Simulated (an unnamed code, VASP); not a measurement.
# MoP in two plane-wave programs

Aim: how closely do two programs agree when they are given the same cell, functional and k mesh? The cell comes out of the VASP series on this material, whose earlier steps may have relaxed, scaled or displaced it; both programs get it as it stands.

Method: plane waves, with VASP 6.6.1 beside it; relaxation of cell and atoms at PBEsol with D3(BJ), in the unnamed code.

## Step 1: The structure

Symmetry: P-6m2, No. 187, hexagonal system. Conventional cell: a = 3.172 Å, b = 3.172 Å, c = 3.157 Å, α = 90.00°, β = 90.00°, γ = 120.00°. Nearest to Mo lie 6 P at 2.42 Å. Nearest to P lie 6 Mo at 2.42 Å. Farther neighbours are not listed.

## Step 2: VASP: relaxation of cell and atoms, PBEsol with D3(BJ)

The relaxed volume is the usual yardstick between codes: its relative difference is about their pressure difference at one cell divided by the bulk modulus.

Lines of VASP's logs that name or quote its potential files are left out.

File INCAR:

```
SYSTEM = MoP
PREC = Accurate
ENCUT = 450
EDIFF = 1E-06
NELM = 100
ISMEAR = 0
SIGMA = 0.05
LREAL = .FALSE.
ALGO = Normal
GGA = PS
IVDW = 12
NBANDS = 27
ISPIN = 2
MAGMOM = 1 -1 0 0
LASPH = .TRUE.
LMAXMIX = 4
LORBIT = 11
LWAVE = .FALSE.
LCHARG = .FALSE.
KPAR = 8
IBRION = 2
NSW = 50
ISIF = 3
EDIFFG = -0.006
```

File POSCAR:

```
MoP
1.0
    3.1716360603      0.0000000000      0.0000000000
   -1.5858180302      2.7467173997      0.0000000000
    0.0000000000      0.0000000000      6.3144323989
Mo P
2 2
Direct
    0.0000000000      0.0000000000      0.0000000000
    0.0000000000      0.0000000000      0.5000000000
    0.3333333333      0.6666666667      0.2500000000
    0.3333333333      0.6666666667      0.7500000000
```

File KPOINTS:

```
Automatic mesh
0
Gamma
12 12 6
0 0 0
```

The projector-augmented-wave data sets are Mo_sv and P (PBE family, release 64).

Run with:

```console
> mpirun -np 8 vasp_std
```

Numbers of over 12 decimals in the logs are rounded to 6 here.

What it wrote:

```text
[banner, memory and clock lines left out]
running    8 mpi-ranks, on    1 nodes
 distrk:  each k-point on    1 cores,    8 groups
 distr:  one band on    1 cores,    1 groups

 POSCAR found type information on POSCAR MoP
 POSCAR found :  2 types and       4 ions
|                                                                             |
|           W    W    AA    RRRRR   N    N  II  N    N   GGGG   !!!           |
|           W    W   A  A   R    R  NN   N  II  NN   N  G    G  !!!           |
|           W    W  A    A  R    R  N N  N  II  N N  N  G       !!!           |
|           W WW W  AAAAAA  RRRRR   N  N N  II  N  N N  G  GGG   !            |
|           WW  WW  A    A  R   R   N   NN  II  N   NN  G    G                |
|           W    W  A    A  R    R  N    N  II  N    N   GGGG   !!!           |
|                                                                             |
|     For optimal performance we recommend to set                             |
|       NCORE = 2 up to number-of-cores-per-socket                            |
|     NCORE specifies how many cores store one orbital (NPAR=cpu/NCORE).      |
|     This setting can greatly improve the performance of VASP for DFT.       |
|     The default, NCORE=1 might be grossly inefficient on modern             |
|     multi-core architectures or massively parallel machines. Do your        |
|     Unfortunately you need to use the default for GW and RPA                |
|     calculations (for HF NCORE is supported but not extensively tested      |
|     yet).                                                                   |
|                                                                             |

|                                                                             |
|               ----> ADVICE to this user running VASP <----                  |
|                                                                             |
|     You enforced a specific xc type in the INCAR file but a different       |
|     [... a line on the potential file left out ...]
|     I HOPE YOU KNOW WHAT YOU ARE DOING!                                     |
|                                                                             |

 LDA part: xc-table for (Slater+PW92), standard interpolation
 POSCAR, INCAR and KPOINTS ok, starting setup
 FFT: planning ... GRIDC
 FFT: planning ... GRID_SOFT
 FFT: planning ... GRID
 WAVECAR not read
 entering main loop
       N       E                     dE             d eps       ncg     rms          rms(c)
DAV:   1     0.294609668109E+03    0.29461E+03   -0.19699E+04  8272   0.125E+03
DAV:   2    -0.297192438430E+02   -0.32433E+03   -0.31691E+03  9365   0.379E+02
DAV:   3    -0.397681723654E+02   -0.10049E+02   -0.98689E+01 10293   0.620E+01
DAV:   4    -0.398722713732E+02   -0.10410E+00   -0.10385E+00  9743   0.611E+00
DAV:   5    -0.398732185668E+02   -0.94719E-03   -0.94699E-03  9737   0.603E-01    0.360E+01
DAV:   6    -0.380914872240E+02    0.17817E+01   -0.88124E+00  9219   0.191E+01    0.949E+00
DAV:   7    -0.380871918124E+02    0.42954E-02   -0.55797E-01  8836   0.483E+00    0.776E+00
DAV:   8    -0.380717140978E+02    0.15478E-01   -0.27631E-02  9819   0.965E-01    0.340E+00
DAV:   9    -0.380622016562E+02    0.95124E-02   -0.22292E-02  9500   0.942E-01    0.362E-01
DAV:  10    -0.380626904821E+02   -0.48883E-03   -0.14946E-03  8886   0.276E-01    0.164E-01
DAV:  11    -0.380627411697E+02   -0.50688E-04   -0.28655E-04  9914   0.109E-01    0.862E-02
DAV:  12    -0.380627464457E+02   -0.52760E-05   -0.21918E-05  9023   0.291E-02    0.290E-02
DAV:  13    -0.380627498988E+02   -0.34531E-05   -0.10334E-05  8988   0.190E-02    0.110E-02
DAV:  14    -0.380627496286E+02    0.27021E-06   -0.56863E-07  4712   0.571E-03
   1 F= -.40441516E+02 E0= -.40440582E+02  d E =-.404415E+02  mag=    -0.0000
 curvature:   0.00 expect dE= 0.000E+00 dE for cont linesearch  0.000E+00
 trial: gam= 0.00000 g(F)=  0.767E-49 g(S)=  0.117E-04 ort = 0.000E+00 (trialstep = 0.100E+01)
 search vector abs. value=  0.117E-04
 reached required accuracy - stopping structural energy minimisation
```

OUTCAR, selected parts (step 2):

```text
ion  position               nearest neighbor table
   1  0.000  0.000  0.000-   3 2.42   4 2.42   3 2.42   4 2.42   3 2.42   4 2.42   2 3.16   2 3.16

  LATTYP: Found a hexagonal cell.
 ALAT       =     3.1716360603
 C/A-ratio  =     1.9909069890

 Subroutine GETGRP returns: Found 12 space group operations
 (whereof 12 operations were pure point group operations)

The static configuration has the point symmetry D_3h.

 Found     76 irreducible k-points:

   k-points           NKPTS =     76   k-points in BZ     NKDIM =     76   number of bands    NBANDS=     27

   dimension x,y,z NGX =    24 NGY =   24 NGZ =   48
   dimension x,y,z NGXF=    48 NGYF=   48 NGZF=   96

   ENCUT  =  450.0 eV  33.07 Ry    5.75 a.u.   5.49  5.49 10.92*2*pi/ulx,y,z

   NELECT =      38.0000    total number of electrons

 k-points in reciprocal lattice and weights: Automatic mesh
   0.00000000  0.00000000  0.00000000       0.001
   0.08333333  0.00000000  0.00000000       0.007
   0.16666667  0.00000000  0.00000000       0.007
   0.25000000  0.00000000  0.00000000       0.007
   0.33333333  0.00000000  0.00000000       0.007
   0.41666667 -0.00000000  0.00000000       0.007
   0.50000000  0.00000000  0.00000000       0.003
   0.08333333  0.08333333  0.00000000       0.007
   0.16666667  0.08333333  0.00000000       0.014
[...]
0.33333333  0.25000000  0.50000000       0.014
   0.33333333  0.33333333  0.50000000       0.002

 average (electrostatic) potential at core
       1 -69.0493       2 -69.0493       3 -76.6231       4 -76.6231

 E-fermi :  12.5166

 spin component 1
 k-point     1 :       0.0000    0.0000    0.0000
  band No.  band energies     occupation
    ...
     15       9.6937      1.00000
     16       9.6937      1.00000
     17      10.6901      1.00000
     18      10.6901      1.00000
     19      11.7789      1.00000
     20      12.7951      0.00000
     21      12.7951      0.00000
     22      13.8527      0.00000
     23      15.5433      0.00000
     24      15.5433      0.00000
    ...

 k-point     2 :       0.0833    0.0000    0.0000
  band No.  band energies     occupation
    ...
     15       9.5163      1.00000
     16       9.5344      1.00000
     17      10.5394      1.00000
     18      10.8468      1.00000
     19      11.0591      1.00000
     20      12.7378      0.00000
     21      13.6157      0.00000
     22      13.9180      0.00000
     23      15.3497      0.00000
     24      15.8581      0.00000
    ...

 k-point     3 :       0.1667    0.0000    0.0000
  band No.  band energies     occupation
    ...
     15       9.0982      1.00000
     16       9.5268      1.00000
     17      10.1386      1.00000
     18      10.2353      1.00000
     19      11.3036      1.00000
     20      12.5862      0.02446
     21      14.0706      0.00000
     22      14.8052      0.00000
     23      15.0942      0.00000
     24      15.1839      0.00000
    ...

 k-point     4 :       0.2500    0.0000    0.0000
  band No.  band energies     occupation
    ...
     16       9.3712      1.00000
     17      10.0340      1.00000
     18      10.0839      1.00000
     19      12.0160      1.00000
     20      12.3902      0.99982
     21      14.2440      0.00000
     22      14.3457      0.00000
     23      15.1254      0.00000
     24      15.3646      0.00000
     25      15.9064      0.00000
    ...

 k-point     5 :       0.3333    0.0000    0.0000
  band No.  band energies     occupation
    ...
     15       8.8034      1.00000
     16       8.8500      1.00000
     17      10.3525      1.00000
     18      10.6047      1.00000
     19      12.2054      1.00000
     20      12.8849      0.00000
     21      14.2179      0.00000
     22      14.3865      0.00000
     23      14.8370      0.00000
     24      15.4700      0.00000
    ...

 k-point     6 :       0.4167   -0.0000    0.0000
  band No.  band energies     occupation
    ...
     15       8.4556      1.00000
     16       8.5987      1.00000
     17      10.9914      1.00000
     18      11.0821      1.00000
     19      12.0763      1.00000
     20      13.6974      0.00000
     21      14.4464      0.00000
     22      14.4719      0.00000
     23      14.7060      0.00000
     24      15.9800      0.00000
    ...

 Edisp (eV)   -2.37877

  Total      -0.01986    -0.01986    -0.01360     0.00000     0.00000     0.00000
  in kB      -0.57844    -0.57844    -0.39625     0.00000     0.00000     0.00000
  external pressure =       -0.52 kB  Pullay stress =        0.00 kB

  energy-cutoff  :      450.00
  volume of cell :       55.01
      direct lattice vectors                 reciprocal lattice vectors
     3.171636060  0.000000000  0.000000000     0.315294687  0.182035473  0.000000000
    -1.585818030  2.746717400  0.000000000     0.000000000  0.364070945  0.000000000
     0.000000000  0.000000000  6.314432399     0.000000000  0.000000000  0.158367362

 POSITION                                       TOTAL-FORCE (eV/Angst)
 -----------------------------------------------------------------------------------
      0.00000      0.00000      0.00000         0.000000      0.000000     -0.000000
      0.00000      0.00000      3.15722         0.000000      0.000000     -0.000000
     -0.00000      1.83114      1.57861        -0.000000     -0.000000      0.000000
     -0.00000      1.83114      4.73582        -0.000000     -0.000000      0.000000
 -----------------------------------------------------------------------------------
    total drift:                               -0.000000      0.000000      0.000000

  FREE ENERGIE OF THE ION-ELECTRON SYSTEM (eV)
  ---------------------------------------------------
  free  energy   TOTEN  =       -40.4415163251 eV

  energy  without entropy=      -40.4396471755  energy(sigma->0) =      -40.44058175

 reached required accuracy - stopping structural energy minimisation

 total charge
# of ion       s       p       d       tot
------------------------------------------
    1        2.287   6.212   4.211  12.710
    2        2.287   6.212   4.211  12.710
    3        1.012   1.528   0.000   2.540
    4        1.012   1.528   0.000   2.540
--------------------------------------------------
tot          6.598  15.481   8.422  30.501

 magnetization (x)
# of ion       s       p       d       tot
------------------------------------------
    1       -0.000   0.000   0.000   0.000
    2        0.000  -0.000  -0.000  -0.000
    3        0.000   0.000   0.000   0.000
    4        0.000   0.000   0.000   0.000
--------------------------------------------------
tot          0.000   0.000   0.000   0.000

[... 1 further part left out ...]
```

CONTCAR:

```
MoP
   1.00000000000000
     3.1716360603000000    0.0000000000000000    0.0000000000000000
    -1.5858180302000000    2.7467173997000001    0.0000000000000000
     0.0000000000000000    0.0000000000000000    6.3144323989000002
  Mo              P
     2     2
Direct
     0.0000000000000000    0.0000000000000000    0.0000000000000000
     0.0000000000000000    0.0000000000000000    0.5000000000000000
     0.3333333332999970    0.6666666667000030    0.2500000000000000
     0.3333333332999970    0.6666666667000030    0.7500000000000000
```

The PAW data sets were made with PBE, which is usual practice but a small mismatch for other functionals. The run keeps the 12 symmetry operations of its start, so it cannot find a distortion of lower symmetry.

(Part 1 of 2 ends here.)

[Lines on the potential files, build, host, timing and source positions are cut from VASP's logs without a mark.]

[Logs are printed without paths, hosts, clocks, repeated set-up lines and the standing remarks that a program may print on its own settings, such as how far it seeks lower states.]

[Hosts, paths, dates, database ids (printed as entryN), source tags and the programs' standing remarks are cut or masked in the printed files.]
